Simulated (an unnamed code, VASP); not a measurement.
# HfO2 in two plane-wave programs, part 2 of 3

One calculation is typed for both programs; each brings its own data sets. How far apart do they land? The cell is taken from a series of runs on this material, whose earlier steps may have relaxed, scaled, displaced or heated it; both programs get it as it stands.

VASP 6.6.1 and the unnamed code.

So far: Set-up; the unnamed code: relaxation of cell and atoms, BLYP with D3(BJ).

### 3. VASP: relaxation of cell and atoms, BLYP with D3(BJ)

Level of this step: BLYP with D3(BJ); plane waves and PAW (Hf_pv, O) (VASP).

The same cell, functional (in two slightly different forms), mesh and smearing now go to VASP, with its own data sets.

Lines of VASP's logs that name or quote its potential files are left out.

INCAR reads:

```
SYSTEM = HfO2
PREC = Accurate
ENCUT = 600
EDIFF = 1E-07
NELM = 120
ISMEAR = 0
SIGMA = 0.02
LREAL = .FALSE.
ALGO = Normal
GGA = B5
ALDAX = 1
AGGAX = 1
AGGAC = 1
ALDAC = 0
IVDW = 12
VDW_S6 = 1
VDW_S8 = 2.6996
VDW_A1 = 0.4298
VDW_A2 = 4.2359
NBANDS = 56
LASPH = .TRUE.
LORBIT = 11
LWAVE = .FALSE.
LCHARG = .FALSE.
ISIF = 3
IBRION = 2
NSW = 80
EDIFFG = -0.005
GGA_COMPAT = .FALSE.
NELMIN = 4
EFERMI = MIDGAP
KPAR = 2
```

POSCAR reads:

```
HfO2
1.0
    5.1180000000      0.0000000000      0.0000000000
    0.0000000000      5.1857000000      0.0000000000
   -0.8586630000      0.0000000000      5.2138670000
Hf O
4 8
Direct
    0.2754999704      0.0396999441      0.2079999356
    0.7244999158      0.5396999441      0.2919999685
    0.7244999158      0.9603000559      0.7919999685
    0.2754999704      0.4603000559      0.7079999356
    0.4486999428      0.7580999672      0.4800999430
    0.5512999434      0.2580999672      0.0198999610
    0.5512999434      0.2419000328      0.5198999610
    0.4486999428      0.7419000328      0.9800999430
    0.0741999670      0.3315999769      0.3466999638
    0.9257999192      0.8315999769      0.1532999403
    0.9257999192      0.6684000231      0.6532999403
    0.0741999670      0.1684000231      0.8466999638
```

KPOINTS reads:

```
Automatic mesh
0
Gamma
4 4 4
0 0 0
```

Potentials, in the order of the species: Hf_pv and O (PBE family, release 64).

Started as:

```console
> mpirun -np 2 vasp_std
```

Numbers of over 12 decimals in the logs are rounded to 6 here.

Log:

```text
[banner, memory and clock lines left out]
running    2 mpi-ranks, on    1 nodes
 distrk:  each k-point on    1 cores,    2 groups
 distr:  one band on    1 cores,    1 groups

 POSCAR found type information on POSCAR HfO
 POSCAR found :  2 types and      12 ions
|                                                                             |
|               ----> ADVICE to this user running VASP <----                  |
|                                                                             |
|     You enforced a specific xc type in the INCAR file but a different       |
|     [... a line on the potential file left out ...]
|     I HOPE YOU KNOW WHAT YOU ARE DOING!                                     |
|                                                                             |

 LDA part: xc-table for (Slater(with rela. corr.)+VWN5), standard interpolation
 POSCAR, INCAR and KPOINTS ok, starting setup
 FFT: planning ... GRIDC
 FFT: planning ... GRID_SOFT
 FFT: planning ... GRID
 WAVECAR not read
 entering main loop
       N       E                     dE             d eps       ncg     rms          rms(c)
DAV:   1     0.618522897521E+03    0.61852E+03   -0.54795E+04  3360   0.176E+03
DAV:   2    -0.103773422110E+03   -0.72230E+03   -0.70119E+03  4240   0.434E+02
DAV:   3    -0.141717378663E+03   -0.37944E+02   -0.37791E+02  3896   0.893E+01
DAV:   4    -0.142248749079E+03   -0.53137E+00   -0.53028E+00  4232   0.114E+01
DAV:   5    -0.142257070630E+03   -0.83216E-02   -0.83187E-02  4008   0.136E+00    0.103E+02
DAV:   6    -0.117111930410E+03    0.25145E+02   -0.13185E+02  3736   0.461E+01    0.895E+01
DAV:   7    -0.116867957012E+03    0.24397E+00   -0.61596E+00  4152   0.120E+01    0.584E+01
DAV:   8    -0.116820893900E+03    0.47063E-01   -0.76459E-01  3784   0.508E+00    0.158E+01
DAV:   9    -0.116767578194E+03    0.53316E-01   -0.23789E-01  3848   0.251E+00    0.369E+00
DAV:  10    -0.116766650818E+03    0.92738E-03   -0.16499E-02  4120   0.631E-01    0.665E-01
DAV:  11    -0.116766548114E+03    0.10270E-03   -0.17175E-03  4016   0.245E-01    0.410E-01
DAV:  12    -0.116766675675E+03   -0.12756E-03   -0.46679E-04  3928   0.104E-01    0.656E-02
DAV:  13    -0.116766688602E+03   -0.12927E-04   -0.75755E-05  3944   0.390E-02    0.919E-02
DAV:  14    -0.116766688797E+03   -0.19417E-06   -0.10763E-05  4520   0.177E-02    0.352E-02
DAV:  15    -0.116766689446E+03   -0.64956E-06   -0.13066E-06  4112   0.533E-03    0.423E-03
DAV:  16    -0.116766689341E+03    0.10475E-06   -0.52319E-08  2584   0.125E-03    0.268E-03
DAV:  17    -0.116766689309E+03    0.32681E-07   -0.14583E-07  2512   0.187E-03
   1 F= -.12291930E+03 E0= -.12291930E+03  d E =-.122919E+03
[... from here on, the cycles between the ionic steps are left out ...]
   2 F= -.12292507E+03 E0= -.12292507E+03  d E =-.576527E-02
   3 F= -.12294565E+03 E0= -.12294565E+03  d E =-.263514E-01
   4 F= -.12295289E+03 E0= -.12295289E+03  d E =-.724208E-02
   5 F= -.12295347E+03 E0= -.12295347E+03  d E =-.781579E-02
   6 F= -.12295506E+03 E0= -.12295506E+03  d E =-.158755E-02
   7 F= -.12295547E+03 E0= -.12295547E+03  d E =-.199843E-02
   8 F= -.12295575E+03 E0= -.12295575E+03  d E =-.283014E-03
   9 F= -.12295575E+03 E0= -.12295575E+03  d E =-.284281E-03
  10 F= -.12295578E+03 E0= -.12295578E+03  d E =-.304810E-04
  11 F= -.12295578E+03 E0= -.12295578E+03  d E =-.308419E-04
 curvature:  -0.62 expect dE=-0.111E-04 dE for cont linesearch -0.186E-07
 trial: gam= 0.31811 g(F)=  0.154E-04 g(S)=  0.264E-05 ort = 0.134E-05 (trialstep = 0.104E+01)
 search vector abs. value=  0.249E-04
 bond charge predicted
       N       E                     dE             d eps       ncg     rms          rms(c)
DAV:   1    -0.116841128601E+03   -0.90771E-03   -0.53380E-03  3360   0.370E-01    0.718E-02
DAV:   2    -0.116841133201E+03   -0.45994E-05   -0.20771E-04  4016   0.688E-02    0.291E-02
DAV:   3    -0.116841130617E+03    0.25835E-05   -0.54105E-06  4144   0.137E-02    0.183E-02
DAV:   4    -0.116841129852E+03    0.76492E-06   -0.27412E-06  3968   0.795E-03    0.843E-03
DAV:   5    -0.116841129723E+03    0.12927E-06   -0.70168E-07  3952   0.522E-03    0.402E-03
DAV:   6    -0.116841129659E+03    0.63845E-07   -0.11824E-07  2320   0.204E-03
  12 F= -.12295579E+03 E0= -.12295579E+03  d E =-.799159E-05
 trial-energy change:   -0.000008  1 .order   -0.000006   -0.000019    0.000007
 step:   0.8310(harm=  0.7525)  dis= 0.00022  next Energy=  -122.955791 (dE=-0.872E-05)
 reached required accuracy - stopping structural energy minimisation
```

Parts of OUTCAR (step 3):

```text
ion  position               nearest neighbor table
   1  0.275  0.040  0.208-   9 2.03  10 2.07  12 2.12   5 2.14   6 2.17   8 2.23   7 2.25   3 3.31
                             4 3.43   4 3.43   2 3.45   2 3.45   3 3.45   3 3.56
   2  0.724  0.540  0.292-  10 2.03   9 2.07  11 2.12   6 2.14   5 2.17   7 2.23   8 2.25   4 3.31
                             3 3.43   3 3.43   1 3.45   1 3.45   4 3.45   4 3.56
   3  0.724  0.960  0.792-  11 2.03  12 2.07  10 2.12   7 2.14   8 2.17   6 2.23   5 2.25   1 3.31
                             2 3.43   2 3.43   4 3.45   4 3.45   1 3.45   1 3.56
   4  0.275  0.460  0.708-  12 2.03  11 2.07   9 2.12   8 2.14   7 2.17   5 2.23   6 2.25   2 3.31
                             1 3.43   1 3.43   3 3.45   3 3.45   2 3.45   2 3.56
   5  0.449  0.758  0.480-   1 2.14   2 2.17   4 2.23   3 2.25
   6  0.551  0.258  0.020-   2 2.14   1 2.17   3 2.23   4 2.25
   7  0.551  0.242  0.520-   3 2.14   4 2.17   2 2.23   1 2.25
   8  0.449  0.742  0.980-   4 2.14   3 2.17   1 2.23   2 2.25
   9  0.074  0.332  0.347-   1 2.03   2 2.07   4 2.12
  10  0.926  0.832  0.153-   2 2.03   1 2.07   3 2.12
  11  0.926  0.668  0.653-   3 2.03   4 2.07   2 2.12
  12  0.074  0.168  0.847-   4 2.03   3 2.07   1 2.12

  LATTYP: Found a simple monoclinic cell.
 ALAT       =     5.1180000000
 B/A-ratio  =     1.0132278234
 C/A-ratio  =     1.0324540546
 COS(beta)  =    -0.1624993895

 Subroutine GETGRP returns: Found  4 space group operations
 (whereof  2 operations were pure point group operations)

The static configuration has the point symmetry S_2 .
 The point group associated with its full space group is C_2h.

 Found     30 irreducible k-points:

   k-points           NKPTS =     30   k-points in BZ     NKDIM =     30   number of bands    NBANDS=     56

   dimension x,y,z NGX =    42 NGY =   42 NGZ =   42
   dimension x,y,z NGXF=    84 NGYF=   84 NGZF=   84

   ENCUT  =  600.0 eV  44.10 Ry    6.64 a.u.  10.22 10.36 10.55*2*pi/ulx,y,z

   NELECT =      88.0000    total number of electrons

 k-points in reciprocal lattice and weights: Automatic mesh
   0.00000000  0.00000000  0.00000000       0.016
   0.25000000  0.00000000  0.00000000       0.031
   0.50000000  0.00000000  0.00000000       0.016
   0.00000000  0.25000000  0.00000000       0.031
   0.25000000  0.25000000  0.00000000       0.062
   0.50000000  0.25000000  0.00000000       0.031
   0.00000000  0.50000000  0.00000000       0.016
   0.25000000  0.50000000  0.00000000       0.031
   0.50000000  0.50000000  0.00000000       0.016
[...]
0.25000000  0.50000000  0.50000000       0.031
   0.50000000  0.50000000  0.50000000       0.016

 Edisp (eV)   -6.11556

 average (electrostatic) potential at core
       1 -37.9541       2 -37.9541       3 -37.9541       4 -37.9541       5 -70.4146
       6 -70.4146       7 -70.4146       8 -70.4146       9 -70.0213      10 -70.0213
      11 -70.0213      12 -70.0213

 E-fermi :   5.4586

 k-point     1 :       0.0000    0.0000    0.0000
  band No.  band energies     occupation
    ...
     40       2.4294      2.00000
     41       2.8413      2.00000
     42       2.8747      2.00000
     43       3.1897      2.00000
     44       3.4290      2.00000
     45       7.9279      0.00000
     46       8.4604      0.00000
     47       8.5730      0.00000
     48       8.9031      0.00000
     49       9.0702      0.00000
    ...

 k-point     2 :       0.2500    0.0000    0.0000
  band No.  band energies     occupation
    ...
     40       2.4825      2.00000
     41       2.7218      2.00000
     42       2.8407      2.00000
     43       2.8876      2.00000
     44       3.3882      2.00000
     45       7.8349      0.00000
     46       8.2075      0.00000
     47       8.5497      0.00000
     48       8.7329      0.00000
     49       9.2545      0.00000
    ...

 k-point     3 :       0.5000    0.0000    0.0000
  band No.  band energies     occupation
    ...
     40       2.5153      2.00000
     41       2.6739      2.00000
     42       2.8152      2.00000
     43       2.9665      2.00000
     44       3.3454      2.00000
     45       7.4881      0.00000
     46       8.5007      0.00000
     47       8.6002      0.00000
     48       8.6015      0.00000
     49       9.2128      0.00000
    ...

 Edisp (eV)   -6.11466

  Total      -0.00058     0.00290    -0.01751     0.00000     0.00000     0.00133
  in kB      -0.00671     0.03335    -0.20155     0.00000     0.00000     0.01527
  external pressure =       -0.06 kB  Pullay stress =        0.00 kB

  energy-cutoff  :      600.00
  volume of cell :      139.23
      direct lattice vectors                 reciprocal lattice vectors
     5.126512447  0.000000000 -0.005630029     0.195099813  0.000000000  0.032259278
     0.000000000  5.187221968  0.000000000     0.000000000  0.192781417  0.000000000
    -0.865879131  0.000000000  5.236721574     0.000209753  0.000000000  0.190993851

 POSITION                                       TOTAL-FORCE (eV/Angst)
 -----------------------------------------------------------------------------------
      1.23506      0.21456      1.08770         0.003886     -0.002491      0.001479
      3.45851      2.80817      1.52503        -0.003886     -0.002491     -0.001479
      3.02557      4.97266      4.14339        -0.003886      0.002491     -0.001479
      0.80212      2.37905      3.70606         0.003886      0.002491      0.001479
      1.87623      3.93012      2.50537         0.000545      0.000909      0.000399
      2.81735      1.33651      0.10736        -0.000545      0.000909     -0.000399
      2.38441      1.25710      2.72572        -0.000545     -0.000909     -0.000399
      1.44329      3.85071      5.12373         0.000545     -0.000909      0.000399
      0.05774      1.72453      1.80097        -0.001352      0.000831     -0.001487
      4.63583      4.31814      0.81176         0.001352      0.000831      0.001487
      4.20289      3.46269      3.43013         0.001352     -0.000831      0.001487
     -0.37520      0.86908      4.41933        -0.001352     -0.000831     -0.001487
 -----------------------------------------------------------------------------------
    total drift:                                0.002730      0.000000      0.001211

  FREE ENERGIE OF THE ION-ELECTRON SYSTEM (eV)
  ---------------------------------------------------
  free  energy   TOTEN  =      -122.9557902550 eV

  energy  without entropy=     -122.9557902550  energy(sigma->0) =     -122.95579025

 reached required accuracy - stopping structural energy minimisation

 total charge
# of ion       s       p       d       tot
------------------------------------------
    1        0.303   6.623   1.460   8.386
    2        0.303   6.623   1.460   8.386
    3        0.303   6.623   1.460   8.386
    4        0.303   6.623   1.460   8.386
    5        1.547   3.562   0.000   5.110
    6        1.547   3.562   0.000   5.110
    7        1.547   3.562   0.000   5.110
    8        1.547   3.562   0.000   5.110
    9        1.552   3.571   0.000   5.123
   10        1.552   3.571   0.000   5.123
   11        1.552   3.571   0.000   5.123
   12        1.552   3.571   0.000   5.123
--------------------------------------------------
tot         13.613  55.023   5.839  74.475

[... 3 further parts left out ...]
```

Harder data sets than Hf_pv exist (the GW ones), and pressures, volumes and forces can shift noticeably with them.

### 4. Comparison

Known differences besides the potentials themselves: the data sets hold 152 valence electrons in the unnamed code (on its default PAW (the set named soft_2) files) and 88 in VASP; the cutoff is 420 eV in the unnamed code and 600 eV in VASP; the unnamed code makes its cores anew for this functional, VASP keeps those of its PBE data sets; VASP's log shows a relativistic correction to its local exchange, the unnamed code's none; the unnamed code adds a Pulay correction to the stress that steers its cell, VASP none. Total energies have different zeros and are not compared.

Both answers:

```csv
quantity,unnamed code,VASP,difference
volume (Å³),140.77,139.23,+1.11 %
"edge a after relaxation, in the typed setting (Å)",5.143,5.127,+0.33 %
"edge b after relaxation, in the typed setting (Å)",5.205,5.187,+0.35 %
"edge c after relaxation, in the typed setting (Å)",5.330,5.308,+0.43 %
```

### 5. VASP: relaxation of cell and atoms, PBE with D3(BJ)

The relaxed volume is the usual yardstick between codes: in a stiff, nearly cubic crystal its relative difference is about their pressure difference at one cell divided by the bulk modulus.

Changes to INCAR since step 3:

```diff
@@ -9,12 +9,4 @@
 ALGO = Normal
-GGA = B5
-ALDAX = 1
-AGGAX = 1
-AGGAC = 1
-ALDAC = 0
+GGA = PE
 IVDW = 12
-VDW_S6 = 1
-VDW_S8 = 2.6996
-VDW_A1 = 0.4298
-VDW_A2 = 4.2359
 NBANDS = 56
```

POSCAR is that of step 3.

KPOINTS is that of step 3.

Started as:

```console
> mpirun -np 2 vasp_std
```

Log:

```text
[banner, memory and clock lines left out]
running    2 mpi-ranks, on    1 nodes
[...]
LDA part: xc-table for (Slater+PW92), standard interpolation
 POSCAR, INCAR and KPOINTS ok, starting setup
[...]
entering main loop
       N       E                     dE             d eps       ncg     rms          rms(c)
DAV:   1     0.609283738853E+03    0.60928E+03   -0.54613E+04  3360   0.176E+03
DAV:   2    -0.105449103780E+03   -0.71473E+03   -0.69345E+03  4240   0.432E+02
DAV:   3    -0.143285565787E+03   -0.37836E+02   -0.37676E+02  3912   0.887E+01
DAV:   4    -0.143807941531E+03   -0.52238E+00   -0.52126E+00  4224   0.113E+01
[...]
DAV:  15    -0.122050580978E+03   -0.18139E-05   -0.24360E-06  4040   0.721E-03    0.110E-02
DAV:  16    -0.122050580628E+03    0.34989E-06   -0.22373E-07  3312   0.233E-03    0.531E-03
DAV:  17    -0.122050580632E+03   -0.41009E-08   -0.30667E-07  3104   0.258E-03
   1 F= -.12475957E+03 E0= -.12475957E+03  d E =-.124760E+03
[... from here on, the cycles between the ionic steps are left out ...]
   2 F= -.12478165E+03 E0= -.12478165E+03  d E =-.220773E-01
   3 F= -.12478323E+03 E0= -.12478323E+03  d E =-.236622E-01
  20 F= -.12479099E+03 E0= -.12479099E+03  d E =-.125127E-03
  21 F= -.12479102E+03 E0= -.12479102E+03  d E =-.160582E-03
  22 F= -.12479103E+03 E0= -.12479103E+03  d E =-.163574E-03
  23 F= -.12479106E+03 E0= -.12479106E+03  d E =-.316052E-04
  24 F= -.12479111E+03 E0= -.12479111E+03  d E =-.823149E-04
  25 F= -.12479116E+03 E0= -.12479116E+03  d E =-.554286E-04
  26 F= -.12479126E+03 E0= -.12479126E+03  d E =-.150838E-03
  27 F= -.12479116E+03 E0= -.12479116E+03  d E =-.473640E-04
  28 F= -.12479127E+03 E0= -.12479127E+03  d E =-.163136E-03
  29 F= -.12479130E+03 E0= -.12479130E+03  d E =-.280764E-04
 trial-energy change:   -0.000028  1 .order   -0.000028   -0.000053   -0.000003
 step:   0.8166(harm=  0.8166)  dis= 0.00156  next Energy=  -124.791300 (dE=-0.280E-04)
 reached required accuracy - stopping structural energy minimisation
```

Hardware: 2 MPI ranks of Intel Xeon Platinum 8259CL at 2.50GHz (Skylake/Cascade Lake), shared host.

(Part 2 of 3 ends here.)

[Lines on the potential files, build, host, timing and source positions are cut from VASP's logs without a mark.]

[Logs are printed without paths, hosts, clocks, repeated set-up lines and the standing remarks that a program may print on its own settings, such as how far it seeks lower states.]

[Hosts, paths, dates, database ids (printed as entryN), source tags and the programs' standing remarks are cut or masked in the printed files.]

[VASP runs that did not converge can be left out without a line of their own.]
